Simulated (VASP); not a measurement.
# LiTbH4 (P1) in VASP: single point with PBE

Aim: the single point of LiTbH4 with PBE.

All numbers are computed with VASP 6.6.1; they aren't measurements. Logs are shortened: lines on timing, memory, paths and dates and some standing lists are left out, and cuts for length are marked.

## (1) The cell of the first run

The typed cell holds 12 atoms: a = 3.435 Å, b = 3.441 Å, c = 10.211 Å, α = 90.72°, β = 90.11°, γ = 90.01°.

## (2) Single point, PBE

Contents of INCAR:

```
PREC = Accurate
ENCUT = 750
EDIFF = 1E-6
ISMEAR = 0
SIGMA = 0.1
LREAL = False
LASPH = True
NELM = 200
ALGO = Normal
ISIF = 2
LWAVE = False
LCHARG = False
GGA = PE
NBANDS = 28
GGA_COMPAT = False
LMAXMIX = 6
```

Contents of KPOINTS:

```
regular mesh
0
Gamma
  6 6 2
```

Contents of POSCAR:

```
LiTbH4
1.0
    3.4351702406      0.0000000000      0.0000000000
   -0.0004905129      3.4414435128      0.0000000000
   -0.0194945163     -0.1280370050     10.2104677537
Li Tb H
2 2 8
Direct
    0.4833149203      0.0544259371      0.9681817928
    0.5047328513      0.0359934037      0.4680971038
    0.9981038450      0.5887020890      0.1982863284
    0.0029049789      0.5839449604      0.6990673850
    0.9964892190      0.6263824369      0.4078332464
    0.0143098523      0.6101524541      0.9086997344
    0.9955221541      0.0846181964      0.0819107579
    0.0028793888      0.0809225029      0.5827712925
    0.4985126774      0.0917075813      0.2602767714
    0.5033059264      0.0869449798      0.7609242939
    0.4982127377      0.5814991752      0.0816797079
    0.5017114489      0.5747062831      0.5822715858
```

Potentials or basis: VASP PAW PBE potentials, release 64 (Li_sv, Tb_3, H), 4f in core.

On the command line:

```sh
> cat potpaw_PBE.64/Li_sv/POTCAR potpaw_PBE.64/Tb_3/POTCAR potpaw_PBE.64/H/POTCAR > POTCAR
> mpirun -np 1 vasp_std > vasp.out
```

OUTCAR:

```text
PREC = Accurate
   ENCUT = 750
   EDIFF = 1E-6
   ISMEAR = 0
   LREAL = False
   LASPH = True
   NELM = 200
   ISIF = 2
   GGA = PE

 ion  position               nearest neighbor table
   1  0.483  0.054  0.968-
   2  0.505  0.036  0.468-
   3  0.998  0.589  0.198-  11 2.09   7 2.09   7 2.09  11 2.09   5 2.14
   4  0.003  0.584  0.699-   8 2.09  12 2.09  12 2.09   8 2.09   6 2.14
   5  0.996  0.626  0.408-   3 2.14
   6  0.014  0.610  0.909-   4 2.14
   7  0.996  0.085  0.082-   3 2.09   3 2.09
   8  0.003  0.081  0.583-   4 2.09   4 2.09
   9  0.499  0.092  0.260-
  10  0.503  0.087  0.761-
  11  0.498  0.581  0.082-   3 2.09   3 2.09
  12  0.502  0.575  0.582-   4 2.09   4 2.09

  LATTYP: Found a triclinic cell.
 ALAT       =    10.7346501497
 B/A-ratio  =     0.3205920547
 C/A-ratio  =     0.3200076568
 COS(alpha) =     0.0001425311
 COS(beta)  =     0.0018617308
 COS(gamma) =     0.3086648634

  Lattice vectors:

 A1 = (  -0.0199850292,   3.3134065078,  10.2104677537)
 A2 = (  -0.0004905129,   3.4414435128,   0.0000000000)
 A3 = (  -3.4351702406,   0.0000000000,   0.0000000000)

Analysis of symmetry for initial positions (statically):
=====================================================================
 Subroutine PRICEL returns:
 Original cell was already a primitive cell.

 Routine SETGRP: Setting up the symmetry group for a
 triclinic supercell.

 Subroutine GETGRP returns: Found  1 space group operations
 (whereof  1 operations were pure point group operations)
 out of a pool of  2 trial point group operations.

The static configuration has the point symmetry C_1 .

Analysis of symmetry for dynamics (positions and initial velocities):
=====================================================================
 Subroutine PRICEL returns:
 Original cell was already a primitive cell.

 Routine SETGRP: Setting up the symmetry group for a
 triclinic supercell.

 Subroutine GETGRP returns: Found  1 space group operations
 (whereof  1 operations were pure point group operations)
 out of a pool of  2 trial point group operations.

The dynamic configuration has the point symmetry C_1 .

 Subroutine INISYM returns: Found  1 space group operations
 (whereof  1 operations are pure point group operations),
 and found     1 'primitive' translations

----------------------------------------------------------------------------------------

                                     Primitive cell

  volume of cell :     120.7076

  direct lattice vectors                    reciprocal lattice vectors
     3.435170241  0.000000000  0.000000000     0.291106388  0.000041492  0.000556320
    -0.000490513  3.441443513  0.000000000     0.000000000  0.290575741  0.003643755
    -0.019494516 -0.128037005 10.210467754     0.000000000  0.000000000  0.097938706

  length of vectors
     3.435170241  3.441443548 10.211289109     0.291106922  0.290598586  0.097938706

  position of ions in fractional coordinates (direct lattice)
     0.483314920  0.054425937  0.968181793
     0.504732851  0.035993404  0.468097104
     0.998103845  0.588702089  0.198286328
     0.002904979  0.583944960  0.699067385
     0.996489219  0.626382437  0.407833246
     0.014309852  0.610152454  0.908699734
     0.995522154  0.084618196  0.081910758
     0.002879389  0.080922503  0.582771292
     0.498512677  0.091707581  0.260276771
     0.503305926  0.086944980  0.760924294
     0.498212738  0.581499175  0.081679708
     0.501711449  0.574706283  0.582271586

  ion indices of the primitive-cell ions
   primitive index   ion index
                 1           1
                 2           2
                 3           3
                 4           4
                 5           5
                 6           6
                 7           7
                 8           8
                 9           9
                10          10
                11          11
                12          12

----------------------------------------------------------------------------------------

 KPOINTS: regular mesh

Automatic generation of k-mesh.
 Grid dimensions read from file:
 generate k-points for:    6    6    2

 Generating k-lattice:

  Cartesian coordinates                     Fractional coordinates (reciprocal lattice)
     0.048517731  0.000006915  0.000092720     0.166666667  0.000000000 -0.000000000
     0.000000000  0.048429290  0.000607293     0.000000000  0.166666667 -0.000000000
     0.000000000  0.000000000  0.048969353     0.000000000  0.000000000  0.500000000

  Length of vectors
     0.048517820  0.048433098  0.048969353

  Shift w.r.t. Gamma in fractional coordinates (k-lattice)
     0.000000000  0.000000000  0.000000000

 Subroutine IBZKPT returns following result:
 ===========================================

 Found     40 irreducible k-points:

 Following reciprocal coordinates:
            Coordinates               Weight
  0.000000  0.000000  0.000000      1.000000
  0.166667  0.000000  0.000000      2.000000
  0.333333  0.000000  0.000000      2.000000
  0.500000  0.000000  0.000000      1.000000
  0.000000  0.166667 -0.000000      2.000000
  0.166667  0.166667  0.000000      2.000000
[... 16 lines left out ...]
  0.333333  0.000000  0.500000      2.000000
  0.500000  0.000000  0.500000      1.000000
 [... further k-points ...]
   k-points           NKPTS =     40   k-points in BZ     NKDIM =     40   number of bands    NBANDS=     28
   number of dos      NEDOS =    301   number of ions     NIONS =     12
   total plane-waves  NPLWV =  98304
   dimension x,y,z NGX =    32 NGY =   32 NGZ =   96
   dimension x,y,z NGXF=    64 NGYF=   64 NGZF=  192
   ions per type =               2   2   8
   NGX,Y,Z   is equivalent  to a cutoff of  15.49, 15.46, 15.63 a.u.
   NGXF,Y,Z  is equivalent  to a cutoff of  30.97, 30.92, 31.26 a.u.
 SYSTEM =  unknown system
   PREC   = accura    normal or accurate (medium, high low for compatibility)
   ISTART =      0    job   : 0-new  1-cont  2-samecut
   ICHARG =      2    charge: 1-file 2-atom 10-const
   ISPIN  =      1    spin polarized calculation?
   LNONCOLLINEAR =      F non collinear calculations
   LSORBIT =      F    spin-orbit coupling
   LASPH  =      T    aspherical Exc in radial PAW
   ENCUT  =  750.0 eV  55.12 Ry    7.42 a.u.   7.67  7.68 22.80*2*pi/ulx,y,z
   NELM   =    200;   NELMIN=  2; NELMDL= -5     # of ELM steps
   EDIFF  = 0.1E-05   stopping-criterion for ELM
   LREAL  =      F    real-space projection
   EDIFFG = 0.1E-04   stopping-criterion for IOM
   NSW    =      0    number of steps for IOM
   IBRION =     -1    ionic relax: 0-MD 1-quasi-New 2-CG
   NFREE  =      0    steps in history (QN), initial steepest desc. (CG)
   ISIF   =      2    stress and relaxation
   ISYM   =      2    0-nonsym 1-usesym 2-fastsym
   POTIM  = 0.5000    time-step for ionic-motion
   TEBEG  =    0.0;   TEEND  =   0.0 temperature during run
   PSTRESS=    0.0 pullay stress
   NELECT =      32.0000    total number of electrons
   NUPDOWN=      -1.0000    fix difference up-down
   EMIN   =  10.00;   EMAX   =-10.00  energy-range for DOS
   EFERMI =   0.00;   METHOD = LEGACY
   ISMEAR =     0;   SIGMA  =   0.10  broadening in eV -4-tet -1-fermi 0-gaus
   EFERMI_NEDOS =   21; number of points for ismear=-14 and -15
   IALGO  =     38    algorithm
   IMIX   =      4    mixing-type and parameters
     AMIX     =   0.40;   BMIX     =  1.00
     AMIX_MAG =   1.60;   BMIX_MAG =  1.00
  volume/ion in A,a.u.               =      10.06        67.88
  Fermi-wavevector in a.u.,A,eV,Ry     =   1.051671  1.987370 15.048211  1.106012
  Thomas-Fermi vector in A             =   2.186724
   LORBIT       =      0    0 simple, 1 ext, 2 COOP (PROOUT), +10 PAW based schemes
   GGA     = PE    functional components
   LHFCALC =     F    Hartree Fock is set to
   AEXX    =    0.0000 exact exchange contribution
   IVDW    =     0    specifies the selected vdW correction
   LEPSILON=     F    determine dielectric tensor
   LRPA    =     F    only Hartree local field effects (RPA)
 non-spin polarized calculation
 Gauss-broadening in eV      SIGMA  =   0.10
  energy-cutoff  :      750.00
  volume of cell :      120.71
 maximum number of plane-waves:      5658
   NGX = 15   NGY = 15   NGZ = 45

 number of electron      32.0000001 magnetization

 Free energy of the ion-electron system (eV)
  ---------------------------------------------------
  ext. energy  EPLUGINS =         0.00000000
  ---------------------------------------------------
  free energy    TOTEN  =       -44.80380204 eV

  energy without entropy =      -44.80380204  energy(sigma->0) =      -44.80380204

 E-fermi :   1.2104     XC(G=0):  -9.1964

 val. band max:        0.6895642584   @ k =   0.0000   0.0000   0.0000
 cond. band min:       3.1839284394   @ k =   0.0000   0.3333  -0.0000
 fundamental gap:      2.4943641810
 Fermi energy:         1.2103783188

 k-point     1 :       0.0000    0.0000    0.0000
  band No.  band energies     occupation
      1     -44.1383      2.00000
      2     -44.1272      2.00000
      3     -20.4147      2.00000
      4     -20.3967      2.00000
      5     -20.1801      2.00000
      6     -20.1788      2.00000
[... 20 lines left out ...]
     27       8.8164      0.00000
     28       8.8482      0.00000

 k-point     2 :       0.1667    0.0000    0.0000
  band No.  band energies     occupation
      1     -44.1379      2.00000
      2     -44.1268      2.00000
      3     -20.3967      2.00000
      4     -20.3809      2.00000
      5     -20.3412      2.00000
      6     -20.3331      2.00000
[... 674 lines left out ...]
 k-point    24 :       0.5000    0.0000    0.5000
  band No.  band energies     occupation
      1     -44.1366      2.00000
      2     -44.1255      2.00000
      3     -20.8160      2.00000
      4     -20.8080      2.00000
      5     -20.3149      2.00000
      6     -20.3086      2.00000
[... 20 lines left out ...]
     27       9.3578      0.00000
     28       9.3852      0.00000

 [... further k-points ...]

------------------------ aborting loop because EDIFF is reached ----------------------------------------

  FORCE on cell =-STRESS in cart. coord.  units (eV):
  Direction    XX          YY          ZZ          XY          YZ          ZX
  --------------------------------------------------------------------------------------
  -------------------------------------------------------------------------------------
  Total        0.0878105      0.0817480      0.1974192      0.0048429     -0.0025578      0.0013603
  in kB        1.1655276      1.0850590      2.6203871      0.0642814     -0.0339501      0.0180559
  external PRESSURE =       1.6236579 kB  Pullay stress =       0.0000000 kB

 VOLUME and BASIS-vectors are now :
 -----------------------------------------------------------------------------
  energy-cutoff  :      750.00
  volume of cell :      120.71
      direct lattice vectors                 reciprocal lattice vectors
     3.435170241  0.000000000  0.000000000     0.291106388  0.000041492  0.000556320
    -0.000490513  3.441443513  0.000000000     0.000000000  0.290575741  0.003643755
    -0.019494516 -0.128037005 10.210467754     0.000000000  0.000000000  0.097938706

 POSITION                                       TOTAL-FORCE (eV/Angst)
 -----------------------------------------------------------------------------------
      1.64137      0.06334      9.88559        -0.001712     -0.002573     -0.006351
      1.72470      0.06394      4.77949        -0.000049     -0.002193     -0.016807
      3.42450      2.00060      2.02460        -0.000608      0.002970      0.023799
     -0.00394      1.92011      7.13780         0.000469      0.003392      0.022247
      3.41485      2.10344      4.16417        -0.000983      0.002500      0.034160
      0.03114      1.98346      9.27825         0.002810      0.001864      0.031158
      3.41815      0.28072      0.83635        -0.000068     -0.000569     -0.020345
     -0.00151      0.20387      5.95037        -0.000040     -0.000527     -0.019497
      1.70736      0.28228      2.65755        -0.000079     -0.000336     -0.006094
      1.71407      0.20179      7.76939         0.000298     -0.000573     -0.005141
      1.70957      1.99074      0.83399        -0.000272     -0.001090     -0.018987
      1.71183      1.90327      5.94527         0.000232     -0.002864     -0.018142
 -----------------------------------------------------------------------------------
    total drift:                               -0.000095     -0.000149      0.000018

  FREE ENERGIE OF THE ION-ELECTRON SYSTEM (eV)
  ---------------------------------------------------
  free  energy   TOTEN  =       -44.8038020414 eV

  energy  without entropy=      -44.8038020414  energy(sigma->0) =      -44.80380204
```

Run time: 3 min. Hardware: 1 thread of Intel Xeon Platinum 8259CL at 2.50GHz (Skylake/Cascade Lake), shared host; peak memory 0.43 GiB.

What came out:

```
Free energy            : -44.8038 eV
Pressure               : 0.2 GPa
Largest force          : 0.034 eV/Å
Band gap on the k mesh : 2.49 eV
```

Forces in eV/Å, atoms in the order of the input:
```
Li  -0.002 -0.003 -0.006
Li   0.000 -0.002 -0.017
Tb  -0.001  0.003  0.024
Tb   0.000  0.003  0.022
H   -0.001  0.003  0.034
H    0.003  0.002  0.031
H    0.000 -0.001 -0.020
H    0.000 -0.001 -0.019
H    0.000  0.000 -0.006
H    0.000 -0.001 -0.005
H    0.000 -0.001 -0.019
H    0.000 -0.003 -0.018
```

Levels at points of the mesh, in eV from the valence-band top:
```tsv
k point	band 14	band 15	band 16	band 17	band 18	band 19
(0.00, 0.00, 0.00)	-1.61	-1.42	0.00	4.29	4.49	4.56
(0.50, 0.00, 0.00)	-2.33	-1.47	-0.86	2.70	3.49	3.91
(0.00, 0.50, 0.00)	-2.33	-1.44	-0.86	2.67	3.40	3.93
(0.50, 0.50, 0.00)	-2.21	-1.38	-0.42	2.95	2.98	3.92
(0.00, 0.00, 0.50)	-1.64	-0.65	-0.62	4.69	4.69	4.73
(0.50, 0.00, 0.50)	-2.43	-1.08	-1.07	3.02	3.04	3.95
(0.00, 0.50, 0.50)	-2.43	-1.07	-1.06	2.96	3.01	3.98
(0.50, 0.50, 0.50)	-2.33	-0.98	-0.96	3.39	3.40	3.42
```

Caveat: spin-orbit coupling is left out, which moves the levels of the heavy elements; the 4f electrons are frozen in the core, so they carry no moment and show no levels. A k mesh can miss the band edges.
